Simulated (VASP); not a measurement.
# CuF2: what a Hubbard U does to the moments, part 2 of 2

Aim: follow the moments of CuF2 as U grows. The starting structure is a measured crystal structure from the Crystallography Open Database. The reference starts from antiferromagnetic moments, in one pattern that fits into this cell.

VASP 6.6.1.

Results so far: PBEsol 0.58 μB on Cu; PBEsol+U (Cu d 2 eV) 0.70 μB on Cu.

## (4) Run with PBEsol+U (Cu d 4 eV) (continued)

Level of this step: PBEsol, DFT+U (Cu d 4 eV), spin-polarised from an antiferromagnetic start; plane waves and PAW (Cu, F) (VASP).

From OUTCAR (step 4):

```text
  Total       -1.1675219     -1.2791218     -1.3600350      0.0000000      0.0000000      0.1555859
  in kB      -27.2219025    -29.8239618    -31.7105312      0.0000000      0.0000000      3.6276352
  external PRESSURE =     -29.5854652 kB  Pullay stress =       0.0000000 kB

 POSITION                                       TOTAL-FORCE (eV/Angst)
 -----------------------------------------------------------------------------------
     -1.39343      2.27000      2.27947         0.000000      0.000000      0.000000
      0.00000      0.00000      0.00000         0.000000      0.000000      0.000000
     -1.37957      0.90800      3.64715         0.013703      0.133447     -0.137068
      0.51927      3.17800      3.19125        -0.013703      0.133447      0.137068
      1.91271      3.63200      0.91179        -0.013703     -0.133447      0.137068
      0.01386      1.36200      1.36768         0.013703     -0.133447     -0.137068
 -----------------------------------------------------------------------------------
    total drift:                                0.000000      0.000000     -0.000000

  FREE ENERGIE OF THE ION-ELECTRON SYSTEM (eV)
  ---------------------------------------------------
  free  energy   TOTEN  =       -23.6590757240 eV

  energy  without entropy=      -23.6590757240  energy(sigma->0) =      -23.65907572

 magnetization (x)
# of ion       s       p       d       tot
------------------------------------------
    1       -0.003  -0.003   0.770   0.765
    2        0.003   0.003  -0.770  -0.765
    3        0.000   0.001   0.000   0.001
    4       -0.000  -0.001   0.000  -0.001
    5        0.000   0.001   0.000   0.001
    6       -0.000  -0.001   0.000  -0.001
--------------------------------------------------
tot          0.000   0.000   0.000   0.000

[... 2 parts as in an earlier step ...]

[... 1 further part left out ...]
[key lines of the parts left out:]
E-fermi :   0.5224
```

PBEsol+U (Cu d 4 eV): the moments inside the Cu spheres have a mean size of 0.77 μB, and the cell carries 0.00 μB, with a gap of 2.09 eV on the mesh.

## (5) Run with PBEsol+U (Cu d 6 eV)

Against step 2 the input has LDAU = .TRUE., LDAUTYPE = 2, LDAUL = 2 -1, LDAUU = 6 0, LDAUJ = 0 0 and LDAUPRINT = 1.

INCAR reads:

```
SYSTEM = CuF2
PREC = Accurate
ENCUT = 480
EDIFF = 1E-07
NELM = 200
ISMEAR = 0
SIGMA = 0.03
LREAL = .FALSE.
ALGO = Normal
GGA = PS
NBANDS = 34
ISPIN = 2
MAGMOM = 0.72 -0.72 0 0 0 0
LDAU = .TRUE.
LDAUTYPE = 2
LDAUL = 2 -1
LDAUU = 6 0
LDAUJ = 0 0
LDAUPRINT = 1
LASPH = .TRUE.
LMAXMIX = 4
LORBIT = 11
LWAVE = .FALSE.
LCHARG = .FALSE.
KPAR = 8
```

POSCAR reads:

```
CuF2
1.0
    3.3200000000      0.0000000000      0.0000000000
    0.0000000000      4.5400000000      0.0000000000
   -2.7868682953      0.0000000000      4.5589330534
Cu F
2 4
Direct
    0.0000000000      0.5000000000      0.5000000000
    0.0000000000      0.0000000000      0.0000000000
    0.2560000000      0.2000000000      0.8000000000
    0.7440000000      0.7000000000      0.7000000000
    0.7440000000      0.8000000000      0.2000000000
    0.2560000000      0.3000000000      0.3000000000
```

KPOINTS reads:

```
Automatic mesh
0
Gamma
8 6 6
0 0 0
```

The projector-augmented-wave data sets are Cu and F (PBE family, release 64).

Command:

```sh
$ mpirun -np 8 vasp_std
```

The program printed:

```text
[... set-up lines as in an earlier step ...]
 entering main loop
       N       E                     dE             d eps       ncg     rms          rms(c)
DAV:   1     0.606758767636E+03    0.60676E+03   -0.23796E+04 14654   0.201E+03
DAV:   2     0.623868920477E+02   -0.54437E+03   -0.50039E+03 15066   0.483E+02
DAV:   3    -0.212021817324E+02   -0.83589E+02   -0.80456E+02 15258   0.206E+02
DAV:   4    -0.246200999476E+02   -0.34179E+01   -0.33923E+01 18994   0.453E+01
[...]
DAV:  19    -0.230586375903E+02   -0.80003E-06   -0.15939E-06 21344   0.177E-02    0.139E-03
DAV:  20    -0.230586378012E+02   -0.21091E-06   -0.99662E-08 10310   0.150E-02    0.674E-04
DAV:  21    -0.230586378825E+02   -0.81251E-07   -0.10666E-07  7630   0.838E-03
   1 F= -.23058638E+02 E0= -.23058638E+02  d E =-.358212E-26  mag=    -0.0000
```

Wall time 1.9 min (8 MPI ranks of Intel Xeon Platinum 8375C at 2.90GHz (Ice Lake), shared host); peak memory 3.3 GiB; 14 min of CPU time.

From OUTCAR (step 5):

```text
  Total       -1.7379954     -1.5407070     -1.6132041      0.0000000      0.0000000      0.0506247
  in kB      -40.5230443    -35.9230742    -37.6134140      0.0000000      0.0000000      1.1803631
  external PRESSURE =     -38.0198442 kB  Pullay stress =       0.0000000 kB

 POSITION                                       TOTAL-FORCE (eV/Angst)
 -----------------------------------------------------------------------------------
     -1.39343      2.27000      2.27947        -0.000000      0.000000      0.000000
      0.00000      0.00000      0.00000         0.000000      0.000000      0.000000
     -1.37957      0.90800      3.64715         0.037555      0.121791     -0.125432
      0.51927      3.17800      3.19125        -0.037555      0.121791      0.125432
      1.91271      3.63200      0.91179        -0.037555     -0.121791      0.125432
      0.01386      1.36200      1.36768         0.037555     -0.121791     -0.125432
 -----------------------------------------------------------------------------------
    total drift:                                0.000000      0.000000     -0.000000

  FREE ENERGIE OF THE ION-ELECTRON SYSTEM (eV)
  ---------------------------------------------------
  free  energy   TOTEN  =       -23.0586378825 eV

  energy  without entropy=      -23.0586378825  energy(sigma->0) =      -23.05863788

 magnetization (x)
# of ion       s       p       d       tot
------------------------------------------
    1       -0.002  -0.002   0.819   0.815
    2        0.002   0.002  -0.819  -0.815
    3        0.000   0.001   0.000   0.001
    4       -0.000  -0.001   0.000  -0.001
    5        0.000   0.001   0.000   0.001
    6       -0.000  -0.001   0.000  -0.001
--------------------------------------------------
tot          0.000   0.000   0.000   0.000

[... 2 parts as in an earlier step ...]

[... 1 further part left out ...]
[key lines of the parts left out:]
E-fermi :   0.1201
```

PBEsol+U (Cu d 6 eV): the moments inside the Cu spheres have a mean size of 0.81 μB, and the cell carries 0.00 μB, with a gap of 3.07 eV on the mesh.

## (6) Comparison

| run | mean size of the moment on Cu (μB) | cell (μB) | gap on the mesh (eV) | core minutes |
| --- | --- | --- | --- | --- |
| PBEsol | 0.58 | 0.0 | 0.11 | 12.1 |
| PBEsol+U (Cu d 2 eV) | 0.7 | 0.0 | 1.07 | 12.5 |
| PBEsol+U (Cu d 4 eV) | 0.77 | 0.0 | 2.09 | 12.4 |
| PBEsol+U (Cu d 6 eV) | 0.81 | 0.0 | 3.07 | 15.2 |

Core minutes are wall time times ranks of the run shown, on a shared host.

## (7) What came out

```json
{
 "mean size of the moment on Cu, PBEsol": "0.58 μB",
 "mean size of the moment on Cu, PBEsol+U (Cu d 2 eV)": "0.70 μB",
 "mean size of the moment on Cu, PBEsol+U (Cu d 4 eV)": "0.77 μB",
 "mean size of the moment on Cu, PBEsol+U (Cu d 6 eV)": "0.81 μB"
}
```

**Reading.** In order of rising U the Cu moment is 0.58, 0.70, 0.77, 0.81 μB and the gap on the mesh 0.105 eV, 1.067 eV, 2.087 eV, 3.068 eV. DFT+U can end in one of several states, and no search among them was made. Orbital moments aren't included. Moments are counted inside the PAW spheres, so the part between the atoms is missing from them. The magnetic order was set by hand and not searched for; longer or canted orders weren't tried. Further runs on this material are not shown.

[Lines on the potential files, build, host, timing and source positions are cut from VASP's logs without a mark.]

[Logs are printed without paths, hosts, clocks, repeated set-up lines and the standing remarks that a program may print on its own settings, such as how far it seeks lower states.]

[Hosts, paths, dates, database ids (printed as entryN), source tags and the programs' standing remarks are cut or masked in the printed files.]
